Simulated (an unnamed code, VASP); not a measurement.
# Cross-check of InTeF between VASP and the unnamed code

Wanted: the spread between two codes on one cell, functional and k mesh. The cell is invented: As first built, before any earlier steps moved the atoms: it takes the YSF structure with some of its atoms replaced by other elements, volume scaled by an estimate. It may not be a known or stable phase. The cell comes out of the VASP series on this material, whose earlier steps may have relaxed, scaled or displaced it; both programs get it as it stands.

Main program and level: unnamed code; plane waves, with VASP 6.6.1 beside it; single point at r2SCAN.

## Step 1: The structure

The structure is tetragonal, space group P4/nmm (No. 129). The conventional cell has a = 3.793 Å, b = 3.793 Å, c = 9.027 Å, α = 90.00°, β = 90.00°, γ = 90.00°. Nearest to Te lie 4 In at 3.02 Å. Nearest to In lie 4 F at 2.43 Å and 4 Te at 3.02 Å. Nearest to F lie 4 In at 2.43 Å. As first built, before any earlier steps moved the atoms: sites of the YSF structure (space group 129) filled with other elements, volume scaled by an estimate. Farther neighbours and most contacts between anions are not listed.

## Step 2: unnamed code: single point, r2SCAN

The unnamed code runs on its default PAW (the set named soft_2) files.

A single point gives forces, pressure and levels at one fixed geometry, so differences don't come from the geometry; what else differs is listed under the comparison.

input.yaml

```yaml
crystal:
  lattice:
    - [3.7926613688, 0.0, 0.0]
    - [0.0, 3.7926613688, 0.0]
    - [0.0, 0.0, 9.0271307257]
  atoms:
    - { symbol: Te, position: [0.0, 0.5, 0.6779523072] }
    - { symbol: Te, position: [0.5, 0.0, 0.3220476928] }
    - { symbol: In, position: [0.0, 0.5, 0.1676332449] }
    - { symbol: In, position: [0.5, 0.0, 0.8323667551] }
    - { symbol: F, position: [0.0, 0.0, 0.0] }
    - { symbol: F, position: [0.5, 0.5, 0.0] }
hamiltonian:
  xc: r2scan
  pseudopotentials: { kind: paw }
kpoints:
  mp_grid: { grid: [10, 10, 5] }
scf:
  occupations: { method: tetrahedron }
output:
  forces: true
  stress: true
  write_density: true
  write_potential: true
  elf: true
  volumetric_format: npy
```

Command:

```console
> dft run input.yaml --threads 4 --pin off --max-ram 9216MiB --backend cpu --events-out ev --progress --plain --runs-dir out
```

Numbers of over 12 decimals in the logs are rounded to 6 here.

Log:

```text
Warning: output.forces, output.stress, relax.cell or npt_langevin: where a Kohn–Sham band that disperses or a degenerate level is filled in part under the method tetrahedron, the forces or the stress that this run publishes need not agree with its energy (scf.occupations.method in the input reference, under Limitations); prefer a smearing scheme for the forces or the stress
Engine: dft, aarch64-unknown-linux-gnu
Pseudopotentials: kind: paw
Pseudopotential: Te, paw, valence charge 16, recommended cutoff 500 eV (meta_gga), Te.paw
Pseudopotential: In, paw, valence charge 13, recommended cutoff 500 eV (meta_gga), In.paw
Pseudopotential: F, paw, valence charge 7, recommended cutoff 500 eV (meta_gga), F.paw
Functional definition: r2SCAN
  parameter k0 = 0.174
  parameter k1 = 0.065
  parameter a1 = 4.9479
  exchange = r2scan_x(k0 = k0, k1 = k1, a1 = a1)
  correlation = r2scan_c
Crystal: 6 atoms, lattice volume = 129.849 Å³
Basis set: ecut = 500 eV, 3289 PW (Γ), exchange–correlation on 120×120×288 points (64 copies of the dense FFT grid, shifted against one another)
Bands: 44, of which v1, the nominal top of the filled ones, is band 36 counted from 1 (35 counted from 0)
Symmetry: 16 space group operations
Space group: P4/nmm (ITA 129), of the structure as read, at distance tolerance 5.1e-5 Å
k-points: 63 of 500
Non-local potential: Te, projectors of the file, l = 0: 2, l = 1: 2, l = 2: 2, l = 3: 2
Non-local potential: In, projectors of the file, l = 0: 2, l = 1: 2, l = 2: 2, l = 3: 2
Non-local potential: F, projectors of the file, l = 0: 2, l = 1: 2, l = 2: 1
PAW form: soft (Blöchl's): semilocal exchange-correlation on the pseudo side does not see the compensation charge
PAW frozen core: Te, regenerated for the run's functional (the file was generated under x = pbe(κ = 0.804, μ = 0.219515), c = pbe(β = 0.066725))
PAW frozen core: In, regenerated for the run's functional (the file was generated under x = pbe(κ = 0.804, μ = 0.219515), c = pbe(β = 0.066725))
PAW frozen core: F, regenerated for the run's functional (the file was generated under x = pbe(κ = 0.804, μ = 0.219515), c = pbe(β = 0.066725))
PAW one-centre angular grid: Te, 590 points (default); XC on 160 Gauss nodes
PAW one-centre angular grid: In, 590 points (default); XC on 289 of its mesh's 2783 points in the sphere
PAW one-centre angular grid: F, 302 points (default); XC on 160 Gauss nodes
Initial density: superposition of atomic densities (neutral atoms: chi_scale 0, normalization atom), corrected by the library's trained network
Initial wavefunctions: pseudopotential atomic-orbital guess
Functional: x = r2scan, c = r2scan; τ floored in thin density (d = 2e-4 eV/Å³)
SCF iter   1: F=—  HF=-26834.459598 eV  |F-HF|=—  |Δ(HF+E_count)|=         —  Δρ=8.00e-3  dr2=7.71e-2  dr2_τ=5.71e-2  ethr=1.77e-3  ⟨swp⟩=6.9  Hψ=12019  notcnv=0
preconditioner: auto → Kerker (q_TF=auto, 2.473 Å⁻¹)  [metal: no gap  n_scr=38 (ndim 8)  ℏωp=22.6 eV  f_vac=0.010]
SCF iter   2: F=—  HF=-26834.510819 eV  |F-HF|=—  |Δ(HF+E_count)|=   5.12e-2  Δρ=4.48e-3  dr2=3.08e-2  dr2_τ=9.79e-4  ethr=1.07e-4  ⟨swp⟩=2.0  Hψ=5257  notcnv=0  defer=153
SCF iter   3: F=—  HF=-26834.511050 eV  |F-HF|=—  |Δ(HF+E_count)|=   2.31e-4  Δρ=1.32e-3  dr2=7.43e-3  dr2_τ=1.44e-4  ethr=4.28e-5  ⟨swp⟩=2.0  Hψ=2924  notcnv=0  defer=153
SCF iter   4: F=—  HF=-26834.511312 eV  |F-HF|=—  |Δ(HF+E_count)|=   2.62e-4  Δρ=4.70e-4  dr2=1.78e-3  dr2_τ=9.29e-6  ethr=1.03e-5  ⟨swp⟩=2.8  Hψ=3851  notcnv=0  defer=153
SCF iter   5: F=—  HF=-26834.511373 eV  |F-HF|=—  |Δ(HF+E_count)|=   6.11e-5  Δρ=2.48e-4  dr2=4.85e-4  dr2_τ=4.04e-6  ethr=2.47e-6  ⟨swp⟩=2.6  Hψ=3172  notcnv=0  defer=153
SCF iter   6: F=—  HF=-26834.511479 eV  |F-HF|=—  |Δ(HF+E_count)|=   1.06e-4  Δρ=1.33e-4  dr2=6.60e-5  dr2_τ=1.05e-6  ethr=6.73e-7  ⟨swp⟩=3.8  Hψ=4675  notcnv=0  defer=153
SCF iter   7: F=—  HF=-26834.511524 eV  |F-HF|=—  |Δ(HF+E_count)|=   4.46e-5  Δρ=6.78e-5  dr2=8.23e-6  dr2_τ=2.68e-7  ethr=9.16e-8  ⟨swp⟩=4.0  Hψ=5562  notcnv=0  defer=153
SCF iter   8: F=—  HF=-26834.511511 eV  |F-HF|=—  |Δ(HF+E_count)|=   1.33e-5  Δρ=2.13e-5  dr2=8.37e-7  dr2_τ=2.56e-8  ethr=1.14e-8  ⟨swp⟩=3.0  Hψ=5485  notcnv=0  defer=153
SCF iter   9: F=-26834.511518 eV  HF=-26834.511518 eV  |F-HF|=4.08e-8  |Δ(HF+E_count)|=   7.33e-6  Δρ=7.93e-6  dr2=9.91e-8  dr2_τ=2.19e-9  ethr=1.39e-10  ⟨swp⟩=10.9  Hψ=20598  notcnv=0
SCF 1 converged in 9 iterations: F = -26834.511518 eV  dr2 = 9.91e-8
  greatest PAW one-centre occupation: 0.997 electrons in one spin orbital (limit 2), on the Te atom at site 1 (counted from 0), in its partial waves of l = 2
SCF converged after 9 iterations
Stability not checked: this state was not tested for a lower state beside it, because cold or Methfessel-Paxton smearing, or corrected tetrahedra, fill the levels in a way that the test cannot read (fill_not_monotonic; see scf.lower_state_search)
Free energy (F): -26834.511518 eV
Harris-Foulkes:  -26834.511518 eV  (|F-HF|=4.08e-8)
Internal energy: -26834.511372 eV  (E = F + TS)
E sigma→0 (E₀):  -26834.511518 eV
Entropy (-TS):   -0.000146 eV (-0.024 meV/atom)
Fermi energy:    8.920184 eV
--- Per-component energies (eV) ---
  E_band       = -650.500041
  E_kinetic    = 1262.226190
  E_local      = -6310.626168  (includes V_loc(G=0)·N_el)
  E_nonlocal   = 263.908670
  E_hartree    = 3153.937745
  E_xc         = -788.535601
  E_vxc        = -664.769983  (∫ρ·V_xc dr)
  E_paw        = -18151.994563  (= ΣΔE_a)
  E_vpaw       = -1553.384726  (= ΣTr[D̂ρ^β])
  E_aug_tail   = 0.002032  (compensation charges beyond the density's cutoff)
  E_vtau       = 44.274760  (kinetic-family band-sum trace: ∫τ·v_τ [+ j·A + Jᵃ·Aᵃ] dr)
  E_ewald      = -6265.867696
  E_core_change = 2.438020  (= ΣΔE_core)
  E_smearing   = -0.000146  (= −TS)
  E_closure    = 0.000000  (closes the sum)
  Σ components = -26834.511518   (vs F -26834.511518, Δ=0.00e0)
--- Forces (eV/Å), atoms counted from 1 ---
  atom   1  Te     0.00000000     0.00000000     0.06582099
  atom   2  Te     0.00000000     0.00000000    -0.06582099
  atom   3  In     0.00000000     0.00000000    -0.05417050
  atom   4  In     0.00000000     0.00000000     0.05417050
  atom   5  F      0.00000000     0.00000000     0.00000000
  atom   6  F      0.00000000     0.00000000    -0.00000000
  max |Σ_I F_I| component: 0.00e0 eV/Å
--- Stress (GPa, compression-positive) ---
       -0.166143       0.000000       0.000000
        0.000000      -0.166143       0.000000
        0.000000       0.000000      -0.015322
  P = ⅓ Tr σ = -0.1159 GPa (-1.159 kbar)
--- Band table (eV; the first three rows and the last of 63) ---
  k-point 0: bands = [... 32 lower, 8.3625, 8.3625, 8.5333, 8.5333, 9.4706, 10.6605, 12.4197, 13.9408, ... 4 higher]
  k-point 1: bands = [... 32 lower, 8.2822, 8.2822, 8.6215, 8.6215, 9.6241, 10.7454, 12.2426, 14.2317, ... 4 higher]
  k-point 2: bands = [... 32 lower, 8.2057, 8.2057, 8.7109, 8.7109, 9.8114, 10.9008, 12.0268, 14.6069, ... 4 higher]
  k-point 62: bands = [... 32 lower, 5.7515, 5.7515, 6.9147, 6.9147, 8.2756, 8.2756, 13.3141, 13.3141, ... 4 higher]
```

It took 16 s on 4 threads of Arm Neoverse V1, shared host; peak memory 0.92 GiB.

Reading the cycles: dr2 is the Hartree energy of the density residual (eV), the measure of convergence; HF is the Harris–Foulkes estimate of the energy, which meets the free energy F at convergence.

The run ends at a pressure of -0.12 GPa, with forces up to 0.066 eV/Å.

## Step 3: VASP: single point, r2SCAN

The same cell, functional, mesh and smearing now go to VASP, with its own data sets and cutoff.

Lines of VASP's logs that name or quote its potential files are left out.

INCAR

```
SYSTEM = InTeF
PREC = Accurate
ENCUT = 520
EDIFF = 1E-06
NELM = 100
ISMEAR = -5
SIGMA = 0.05
LREAL = .FALSE.
ALGO = Normal
METAGGA = R2SCAN
LASPH = .TRUE.
NBANDS = 42
LORBIT = 11
LWAVE = .FALSE.
LCHARG = .FALSE.
KPAR = 2
NEDOS = 2001
```

POSCAR

```
InTeF
1.0
    3.7926613688      0.0000000000      0.0000000000
    0.0000000000      3.7926613688      0.0000000000
    0.0000000000      0.0000000000      9.0271307257
Te In F
2 2 2
Direct
    0.0000000000      0.5000000000      0.6779523072
    0.5000000000      0.0000000000      0.3220476928
    0.0000000000      0.5000000000      0.1676332449
    0.5000000000      0.0000000000      0.8323667551
    0.0000000000      0.0000000000      0.0000000000
    0.5000000000      0.5000000000      0.0000000000
```

KPOINTS

```
Automatic mesh
0
Gamma
10 10 5
0 0 0
```

Potentials, in the order of the species: Te, In_d and F (PBE family, release 64).

Command:

```console
> mpirun -np 2 vasp_std
```

Log:

```text
[banner, memory and clock lines left out]
running    2 mpi-ranks, on    1 nodes
 distrk:  each k-point on    1 cores,    2 groups
 distr:  one band on    1 cores,    1 groups

 POSCAR found type information on POSCAR TeInF
 POSCAR found :  3 types and       6 ions
|                                                                             |
|               ----> ADVICE to this user running VASP <----                  |
|                                                                             |
|     You enforced a specific xc type in the INCAR file but a different       |
|     [... a line on the potential file left out ...]
|     I HOPE YOU KNOW WHAT YOU ARE DOING!                                     |
|                                                                             |

 LDA part: xc-table for (None), standard interpolation
 POSCAR, INCAR and KPOINTS ok, starting setup
 FFT: planning ... GRIDC
 FFT: planning ... GRID_SOFT
 FFT: planning ... GRID
 WAVECAR not read
 entering main loop
       N       E                     dE             d eps       ncg     rms          rms(c)
DAV:   1     0.443424702445E+03    0.44342E+03   -0.22862E+04  5324   0.143E+03
DAV:   2    -0.421124243816E+02   -0.48554E+03   -0.45204E+03  5324   0.398E+02
DAV:   3    -0.118773119162E+03   -0.76661E+02   -0.74266E+02  6154   0.155E+02
DAV:   4    -0.122474298073E+03   -0.37012E+01   -0.36804E+01  6440   0.347E+01
DAV:   5    -0.122628798309E+03   -0.15450E+00   -0.15380E+00  8254   0.704E+00    0.110E+01
DAV:   6    -0.109566039100E+03    0.13063E+02   -0.51110E+00  7522   0.311E+01    0.638E+00
DAV:   7    -0.109644357792E+03   -0.78319E-01   -0.12464E+00  6304   0.568E+00    0.358E+00
DAV:   8    -0.109684995251E+03   -0.40637E-01   -0.19330E-01  7574   0.378E+00    0.140E+00
DAV:   9    -0.109675260632E+03    0.97346E-02   -0.56596E-02  8220   0.155E+00    0.628E-01
DAV:  10    -0.109676668312E+03   -0.14077E-02   -0.98199E-03  6166   0.511E-01    0.380E-01
DAV:  11    -0.109676225572E+03    0.44274E-03   -0.24961E-03  7036   0.369E-01    0.990E-02
DAV:  12    -0.109676108895E+03    0.11668E-03   -0.28342E-04  7122   0.102E-01    0.408E-02
DAV:  13    -0.109676126900E+03   -0.18005E-04   -0.15631E-04  6470   0.718E-02    0.287E-02
DAV:  14    -0.109676130364E+03   -0.34638E-05   -0.82942E-06  6800   0.180E-02    0.785E-03
DAV:  15    -0.109676120966E+03    0.93980E-05   -0.40342E-06  5562   0.116E-02    0.244E-03
DAV:  16    -0.109676122859E+03   -0.18931E-05   -0.15168E-07  2958   0.221E-03    0.127E-03
DAV:  17    -0.109676122694E+03    0.16531E-06   -0.47107E-08  2934   0.170E-03
   1 F= -.10967612E+03 E0= -.10967612E+03  d E =0.000000E+00
|                                                                             |
|           W    W    AA    RRRRR   N    N  II  N    N   GGGG   !!!           |
|           W    W   A  A   R    R  NN   N  II  NN   N  G    G  !!!           |
|           W    W  A    A  R    R  N N  N  II  N N  N  G       !!!           |
|           W WW W  AAAAAA  RRRRR   N  N N  II  N  N N  G  GGG   !            |
|           WW  WW  A    A  R   R   N   NN  II  N   NN  G    G                |
|           W    W  A    A  R    R  N    N  II  N    N   GGGG   !!!           |
|                                                                             |
|     Tetrahedron method does not include variations of the Fermi             |
|     occupations, so forces and stress will be inaccurate. We suggest        |
|     using a different smearing scheme ISMEAR = 1 or 2 for metals in         |
|     relaxations.                                                            |
|                                                                             |
```

Parts of OUTCAR (step 3):

```text
ion  position               nearest neighbor table
   1  0.000  0.500  0.678-   4 3.02   4 3.02   4 3.02   4 3.02
   2  0.500  0.000  0.322-   3 3.02   3 3.02   3 3.02   3 3.02
   3  0.000  0.500  0.168-   5 2.43   6 2.43   5 2.43   6 2.43   2 3.02   2 3.02   2 3.02   2 3.02

  LATTYP: Found a simple tetragonal cell.
 ALAT       =     3.7926613688
 C/A-ratio  =     2.3801573217

 Subroutine GETGRP returns: Found 16 space group operations
 (whereof  8 operations were pure point group operations)

The static configuration has the point symmetry D_2d.
 The point group associated with its full space group is D_4h.

 Found     63 irreducible k-points:

   k-points           NKPTS =     63   k-points in BZ     NKDIM =     63   number of bands    NBANDS=     42

   dimension x,y,z NGX =    28 NGY =   28 NGZ =   70
   dimension x,y,z NGXF=    56 NGYF=   56 NGZF=  140

   ENCUT  =  520.0 eV  38.22 Ry    6.18 a.u.   7.05  7.05 16.78*2*pi/ulx,y,z

   NELECT =      52.0000    total number of electrons

 k-points in reciprocal lattice and weights: Automatic mesh
   0.00000000  0.00000000  0.00000000       0.002
   0.10000000  0.00000000  0.00000000       0.008
   0.20000000  0.00000000  0.00000000       0.008
   0.30000000  0.00000000  0.00000000       0.008
   0.40000000  0.00000000  0.00000000       0.008
   0.50000000  0.00000000  0.00000000       0.004
   0.10000000  0.10000000  0.00000000       0.008
   0.20000000  0.10000000  0.00000000       0.016
   0.30000000  0.10000000  0.00000000       0.016
[...]
0.50000000  0.40000000  0.40000000       0.016
   0.50000000  0.50000000  0.40000000       0.004

 average (electrostatic) potential at core
       1 -92.7644       2 -92.7644       3-101.0171       4-101.0171       5 -78.5279
       6 -78.5279

 E-fermi :   5.9715

 k-point     1 :       0.0000    0.0000    0.0000
  band No.  band energies     occupation
    ...
     22       4.2886      2.00000
     23       5.4135      2.00000
     24       5.4135      2.00000
     25       5.5819      2.00000
     26       5.5819      2.00000
     27       6.5071      0.00000
     28       7.7004      0.00000
     29       9.4586      0.00000
     30      10.9683      0.00000
     31      11.5137      0.00000
    ...

 k-point     2 :       0.1000    0.0000    0.0000
  band No.  band energies     occupation
    ...
     22       3.8672      2.00000
     23       4.5976      2.00000
     24       5.2122      2.00000
     25       5.4940      2.00000
     26       5.6679      2.00000
     27       7.1765      0.00000
     28       7.9818      0.00000
     29       9.8099      0.00000
     30      10.9649      0.00000
     31      12.0068      0.00000
    ...

 k-point     3 :       0.2000    0.0000    0.0000
  band No.  band energies     occupation
    ...
     22       2.8236      2.00000
     23       3.3860      2.00000
     24       5.1282      2.00000
     25       5.7238      2.00445
     26       5.9081      1.81716
     27       7.7831      0.00000
     28       8.1311      0.00000
     29      10.5225      0.00000
     30      10.8898      0.00000
     31      12.0355      0.00000
    ...

  Total       -0.0385278     -0.0385278      0.1054344      0.0000000      0.0000000      0.0000000
  in kB       -0.4753863     -0.4753863      1.3009337      0.0000000      0.0000000      0.0000000
  external PRESSURE =       0.1167204 kB  Pullay stress =       0.0000000 kB

  energy-cutoff  :      520.00
  volume of cell :      129.85
      direct lattice vectors                 reciprocal lattice vectors
     3.792661369  0.000000000  0.000000000     0.263667094  0.000000000  0.000000000
     0.000000000  3.792661369  0.000000000     0.000000000  0.263667094  0.000000000
     0.000000000  0.000000000  9.027130726     0.000000000  0.000000000  0.110777171

 POSITION                                       TOTAL-FORCE (eV/Angst)
 -----------------------------------------------------------------------------------
      0.00000      1.89633      6.11996        -0.000000      0.000000      0.054783
      1.89633      0.00000      2.90717         0.000000      0.000000     -0.054783
      0.00000      1.89633      1.51325         0.000000      0.000000      0.004224
      1.89633      0.00000      7.51388        -0.000000     -0.000000     -0.004224
      0.00000      0.00000      0.00000        -0.000000     -0.000000      0.000000
      1.89633      1.89633      0.00000         0.000000      0.000000      0.000000
 -----------------------------------------------------------------------------------
    total drift:                                0.000000      0.000000      0.000000

  FREE ENERGIE OF THE ION-ELECTRON SYSTEM (eV)
  ---------------------------------------------------
  free  energy   TOTEN  =      -109.6761226938 eV

  energy  without entropy=     -109.6761226938  energy(sigma->0) =     -109.67612269

 total charge
# of ion       s       p       d       tot
------------------------------------------
    1        1.403   1.983   0.027   3.414
    2        1.403   1.983   0.027   3.414
    3        0.779   0.457   9.927  11.163
    4        0.779   0.457   9.927  11.163
    5        1.749   4.355   0.000   6.104
    6        1.749   4.355   0.000   6.104
--------------------------------------------------
tot          7.863  13.590  19.909  41.362

[... 3 further parts left out ...]
```

The PAW data sets were made with PBE, which is usual practice but a small mismatch for other functionals. With tetrahedra the forces and stress of a metal are not exact derivatives of the energy.

## Step 4: Differences

Known differences besides the PAW data sets themselves: VASP keeps PBE cores, the unnamed code makes them for the functional; the data sets hold 72 valence electrons in the unnamed code (default PAW (the set named soft_2) files) and 52 in VASP; the cutoff is 500 eV in the unnamed code and 520 eV in VASP. Total energies have different zeros and are not compared.

Compared:

```
      quantity  unnamed  VASP  difference
pressure (GPa)   -0.12  0.01       -0.13
```

At this near-relaxed geometry the largest component of a force difference is 58 meV/Å. The unnamed code's pressure holds a Pulay correction of 0.05 GPa; VASP's holds none.

## Step 5: Looking for the cause

The difference is large enough to ask for its cause, so further runs change the set-up of one program at a time, as the table lists.

```
                                        run  r.m.s. force difference (meV/Å)
                                   as above                               20
         cores kept as stored, as VASP does                               19
         unnamed's all-electron LAPW method                               20
  unnamed's larger PAW set (cutoff 1300 eV)                               21
norm-conserving potentials (cutoff 1250 eV)                               25
```

Wall times of the further runs, in the table's order: the unnamed code 16 s, the unnamed code 80 s, the unnamed code 79 s and the unnamed code 84 s, on 4 threads of Arm Neoverse V1, shared host.

(Part 1 of 2 ends here.)

[Lines on the potential files, build, host, timing and source positions are cut from VASP's logs without a mark.]

[Logs are printed without paths, hosts, clocks, repeated set-up lines and the standing remarks that a program may print on its own settings, such as how far it seeks lower states.]

[Hosts, paths, dates, database ids (printed as entryN), source tags and the programs' standing remarks are cut or masked in the printed files.]
